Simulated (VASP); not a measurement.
# LiMg (P-6m2) in VASP: further runs, part 2 of 2

VASP 6.6.1. The steps go on from the part before.

## (3) Relaxation of cell and atoms, r2SCAN

This run uses another cell than the first one, of 21.03 Å³/atom.

POSCAR

```
LiMg
1.0
    3.1084975175      0.0000000000      0.0000000000
   -1.5542487587      2.6920378177      0.0000000000
    0.0000000000      0.0000000000      5.0254676800
Li Mg
1 1
Direct
    0.0000000000      0.0000000000      0.0000000000
    0.6666666667      0.3333333333      0.5000000000
```

INCAR.step1

```
SYSTEM = LiMg
PREC = Accurate ; ENCUT = 600
ISMEAR = -1 ; SIGMA = 0.1
LREAL = .FALSE. ; LASPH = .TRUE.
NELM = 60 ; GGA = PE
ALGO = Normal ; EDIFF = 1E-4
LWAVE = .TRUE. ; LCHARG = .FALSE.
```

INCAR.step2

```
SYSTEM = LiMg
PREC = Accurate ; ENCUT = 600
EDIFF = 1E-6 ; ISMEAR = -1
SIGMA = 0.1 ; LREAL = .FALSE.
LASPH = .TRUE. ; NELM = 60
ALGO = Normal ; ISIF = 3
LWAVE = .FALSE. ; LCHARG = .FALSE.
METAGGA = R2SCAN ; LMIXTAU = .TRUE.
IBRION = 2 ; NSW = 100
EDIFFG = -0.002 ; ISTART = 1
```

KPOINTS

```
Automatic mesh
0
G
  18 18 10
  0 0 0
```

Potentials or basis: VASP PAW PBE potentials, release 64 (Li_sv, Mg).

Launch:

```bash
$ cat potpaw_PBE.64/Li_sv/POTCAR potpaw_PBE.64/Mg/POTCAR > POTCAR
$ cp INCAR.step1 INCAR
$ mpirun -np 1 vasp_std > vasp.out
$ cp INCAR.step2 INCAR
$ mpirun -np 1 vasp_std > vasp.out
```

OUTCAR:

```text
SYSTEM = LiMg
   PREC = Accurate
   ENCUT = 600
   EDIFF = 1E-6
   ISMEAR = -1
   LREAL = .FALSE.
   LASPH = .TRUE.
   NELM = 60
   ISIF = 3
   METAGGA = R2SCAN
   IBRION = 2
   NSW = 100
   EDIFFG = -0.002
   ISTART = 1

 ion  position               nearest neighbor table
   1  0.000  0.000  0.000-   2 3.09   2 3.09   2 3.09   2 3.09   2 3.09   2 3.09
   2  0.667  0.333  0.500-   1 3.09   1 3.09   1 3.09   1 3.09   1 3.09   1 3.09

  LATTYP: Found a hexagonal cell.
 ALAT       =     3.1084975175
 C/A-ratio  =     1.6166870495

  Lattice vectors:

 A1 = (   3.1084975175,   0.0000000000,   0.0000000000)
 A2 = (  -1.5542487587,   2.6920378177,   0.0000000000)
 A3 = (   0.0000000000,   0.0000000000,   5.0254676800)

Analysis of symmetry for initial positions (statically):
=====================================================================
 Subroutine PRICEL returns:
 Original cell was already a primitive cell.

 Routine SETGRP: Setting up the symmetry group for a
 hexagonal supercell.

 Subroutine GETGRP returns: Found 12 space group operations
 (whereof 12 operations were pure point group operations)
 out of a pool of 24 trial point group operations.

The static configuration has the point symmetry D_3h.

Analysis of symmetry for dynamics (positions and initial velocities):
=====================================================================
 Subroutine PRICEL returns:
 Original cell was already a primitive cell.

 Routine SETGRP: Setting up the symmetry group for a
 hexagonal supercell.

 Subroutine GETGRP returns: Found 12 space group operations
 (whereof 12 operations were pure point group operations)
 out of a pool of 24 trial point group operations.

The dynamic configuration has the point symmetry D_3h.

 Subroutine INISYM returns: Found 12 space group operations
 (whereof 12 operations are pure point group operations),
 and found     1 'primitive' translations

----------------------------------------------------------------------------------------

                                     Primitive cell

  volume of cell :      42.0541

  direct lattice vectors                    reciprocal lattice vectors
     3.108497518  0.000000000  0.000000000     0.321698825  0.185732903  0.000000000
    -1.554248759  2.692037818  0.000000000     0.000000000  0.371465807  0.000000000
     0.000000000  0.000000000  5.025467680     0.000000000  0.000000000  0.198986455

  length of vectors
     3.108497518  3.108497517  5.025467680     0.371465807  0.371465807  0.198986455

  position of ions in fractional coordinates (direct lattice)
     0.000000000  0.000000000  0.000000000
     0.666666667  0.333333333  0.500000000

  ion indices of the primitive-cell ions
   primitive index   ion index
                 1           1
                 2           2

----------------------------------------------------------------------------------------

 KPOINTS: Automatic mesh

Automatic generation of k-mesh.
[... 46 lines left out ...]
  0.388889  0.111111  0.000000     12.000000
 [... further k-points ...]
   k-points           NKPTS =    222   k-points in BZ     NKDIM =    222   number of bands    NBANDS=      6
   number of dos      NEDOS =    301   number of ions     NIONS =      2
   total plane-waves  NPLWV =  31360
   dimension x,y,z NGX =    28 NGY =   28 NGZ =   40
   dimension x,y,z NGXF=    56 NGYF=   56 NGZF=   80
   ions per type =               1   1
   NGX,Y,Z   is equivalent  to a cutoff of  14.97, 14.97, 13.23 a.u.
   NGXF,Y,Z  is equivalent  to a cutoff of  29.95, 29.95, 26.46 a.u.
 SYSTEM =  LiMg
   PREC   = accura    normal or accurate (medium, high low for compatibility)
   ISTART =      1    job   : 0-new  1-cont  2-samecut
   ICHARG =      0    charge: 1-file 2-atom 10-const
   ISPIN  =      1    spin polarized calculation?
   LNONCOLLINEAR =      F non collinear calculations
   LSORBIT =      F    spin-orbit coupling
   LASPH  =      T    aspherical Exc in radial PAW
   ENCUT  =  600.0 eV  44.10 Ry    6.64 a.u.   6.21  6.21 10.04*2*pi/ulx,y,z
   NELM   =     60;   NELMIN=  2; NELMDL=  0     # of ELM steps
   EDIFF  = 0.1E-05   stopping-criterion for ELM
   LREAL  =      F    real-space projection
   EDIFFG = -.2E-02   stopping-criterion for IOM
   NSW    =    100    number of steps for IOM
   IBRION =      2    ionic relax: 0-MD 1-quasi-New 2-CG
   NFREE  =      1    steps in history (QN), initial steepest desc. (CG)
   ISIF   =      3    stress and relaxation
   ISYM   =      2    0-nonsym 1-usesym 2-fastsym
   POTIM  = 0.5000    time-step for ionic-motion
   TEBEG  =    0.0;   TEEND  =   0.0 temperature during run
   PSTRESS=    0.0 pullay stress
   NELECT =       5.0000    total number of electrons
   NUPDOWN=      -1.0000    fix difference up-down
   EMIN   =  10.00;   EMAX   =-10.00  energy-range for DOS
   EFERMI =   0.00;   METHOD = LEGACY
   ISMEAR =    -1;   SIGMA  =   0.10  broadening in eV -4-tet -1-fermi 0-gaus
   EFERMI_NEDOS =   21; number of points for ismear=-14 and -15
   IALGO  =     38    algorithm
   IMIX   =      4    mixing-type and parameters
     AMIX     =   0.40;   BMIX     =  1.00
     AMIX_MAG =   1.60;   BMIX_MAG =  1.00
  volume/ion in A,a.u.               =      21.03       141.90
  Fermi-wavevector in a.u.,A,eV,Ry     =   0.804999  1.521228  8.816898  0.648024
  Thomas-Fermi vector in A             =   1.913161
   LORBIT       =      0    0 simple, 1 ext, 2 COOP (PROOUT), +10 PAW based schemes
   METAGGA = R2SCAN    functional components
   LHFCALC =     F    Hartree Fock is set to
   AEXX    =    0.0000 exact exchange contribution
   IVDW    =     0    specifies the selected vdW correction
   LEPSILON=     F    determine dielectric tensor
   LRPA    =     F    only Hartree local field effects (RPA)
 conjugate gradient relaxation of ions
 non-spin polarized calculation
  energy-cutoff  :      600.00
  volume of cell :       42.05
 maximum number of plane-waves:      1424
 NGX is ok and might be reduce to    28
   NGX = 13   NGY = 13   NGZ = 21

--------------------------------------- Ionic step        1  -------------------------------------------

 number of electron       5.0000000 magnetization

 Free energy of the ion-electron system (eV)
  ---------------------------------------------------
  ext. energy  EPLUGINS =         0.00000000
  ---------------------------------------------------
  free energy    TOTEN  =        -6.59652268 eV

  energy without entropy =       -6.56700902  energy(sigma->0) =       -6.58176585

------------------------ aborting loop because EDIFF is reached ----------------------------------------

  FORCE on cell =-STRESS in cart. coord.  units (eV):
  Direction    XX          YY          ZZ          XY          YZ          ZX
  --------------------------------------------------------------------------------------
  -------------------------------------------------------------------------------------
  Total       -0.0361399     -0.0361399      0.1586688     -0.0000000      0.0000000     -0.0000000
  in kB       -1.3768590     -1.3768590      6.0449663     -0.0000000      0.0000000     -0.0000000
  external PRESSURE =       1.0970828 kB  Pullay stress =       0.0000000 kB
[... 167 lines left out ...]
--------------------------------------- Ionic step        6  -------------------------------------------

 number of electron       5.0000000 magnetization

 Free energy of the ion-electron system (eV)
  ---------------------------------------------------
  ext. energy  EPLUGINS =         0.00000000
  ---------------------------------------------------
  free energy    TOTEN  =        -6.59749601 eV

  energy without entropy =       -6.56838884  energy(sigma->0) =       -6.58294242

 E-fermi :   1.7036     XC(G=0):  -8.3822

 val. band max:        1.6766116394   @ k =   0.3889   0.2222   0.4000
 cond. band min:       1.7083729006   @ k =   0.2222   0.2222   0.3000
 fundamental gap:      0.0317612612
 Fermi energy:         1.7036485358

 k-point     1 :       0.0000    0.0000    0.0000
  band No.  band energies     occupation
      1     -46.3196      2.00000
      2      -4.3998      2.00000
      3       0.7037      1.99991
      4       2.9406      0.00001
      5      14.4168      0.00000
      6      14.4170      0.00000
[... 199 lines left out ...]
 k-point    24 :       0.3889    0.1111    0.0000
  band No.  band energies     occupation
      1     -46.3087      2.00000
      2      -0.1934      2.00000
      3       2.0324      0.07204
      4       5.0329      0.00000
      5       6.1560      0.00000
      6       7.5798      0.00000

 [... further k-points ...]

------------------------ aborting loop because EDIFF is reached ----------------------------------------

  FORCE on cell =-STRESS in cart. coord.  units (eV):
  Direction    XX          YY          ZZ          XY          YZ          ZX
  --------------------------------------------------------------------------------------
  -------------------------------------------------------------------------------------
  Total        0.0030233      0.0030233      0.0023414      0.0000000      0.0000000      0.0000000
  in kB        0.1145637      0.1145637      0.0887262      0.0000000      0.0000000      0.0000000
  external PRESSURE =       0.1059512 kB  Pullay stress =       0.0000000 kB
[... 17 lines left out ...]
  FREE ENERGIE OF THE ION-ELECTRON SYSTEM (eV)
  ---------------------------------------------------
  free  energy   TOTEN  =        -6.5974960090 eV

  energy  without entropy=       -6.5683888376  energy(sigma->0) =       -6.58294242

 reached required accuracy - stopping structural energy minimisation
```

Run time: 8.1 min. Hardware: 1 thread of Intel Xeon 6975P-C (Granite Rapids), shared host; peak memory 0.26 GiB.

Results:

```yaml
Free_energy: -6.5975 eV
Relaxed_volume: 21.14 Å³/atom
Relaxed_cell: a = 3.101 Å, b = 3.101 Å, c = 5.075 Å, α = 90.00°, β = 90.00°, γ = 120.00°
Space_group_after_relaxing_to_0.1_Å: P-6m2 (No. 187)
Energy_gained_by_relaxing: 0.5 meV/atom
Ionic_steps: 6
Pressure_after_relaxing: 0.0 GPa
Band_gap_on_the_k_mesh: zero (an odd number of electrons rules out a gap without spin polarisation)
```

The path:
```csv
step,energy change (eV),largest force (eV/Å),pressure (GPa),volume (Å³)
1,0.0000,0.0000,0.11,42.05
2,-0.0006,0.0000,0.07,42.14
3,-0.0008,0.0000,0.02,42.20
4,-0.0010,0.0000,-0.06,42.32
5,-0.0010,0.0000,0.02,42.27
6,-0.0010,0.0000,0.01,42.28
```

Final structure:
```
Li Mg
1.0
     3.10145    0.00000    0.00000
    -1.55073    2.68594    0.00000
     0.00000    0.00000    5.07548
Li Mg
1 1
Cartesian
  3.1015 0.0000 0.0000
  1.5507 0.8953 2.5377
```

Levels at points of the mesh, in eV from the Fermi level:
| k point | band 1 | band 2 | band 3 | band 4 | band 5 | band 6 |
| --- | --- | --- | --- | --- | --- | --- |
| (0.00, 0.00, 0.00) | -48.02 | -6.10 | -1.00 | 1.24 | 12.71 | 12.71 |
| (0.50, 0.00, 0.00) | -48.01 | -1.33 | -0.69 | 3.87 | 4.76 | 4.82 |
| (0.00, 0.00, 0.50) | -48.02 | -5.57 | -3.27 | 6.28 | 7.96 | 13.91 |
| (0.50, 0.00, 0.50) | -48.01 | -0.72 | 0.25 | 0.49 | 2.72 | 9.93 |

Caveat: the cutoff is under 1.25 times the usual one of these potentials, so pressure, stress and relaxed cells hold a basis-set (Pulay) error; the PAW data sets were made with another functional, which shifts forces and pressure a little.

The gap in the log of VASP goes by the Fermi energy; the results here count the filled bands.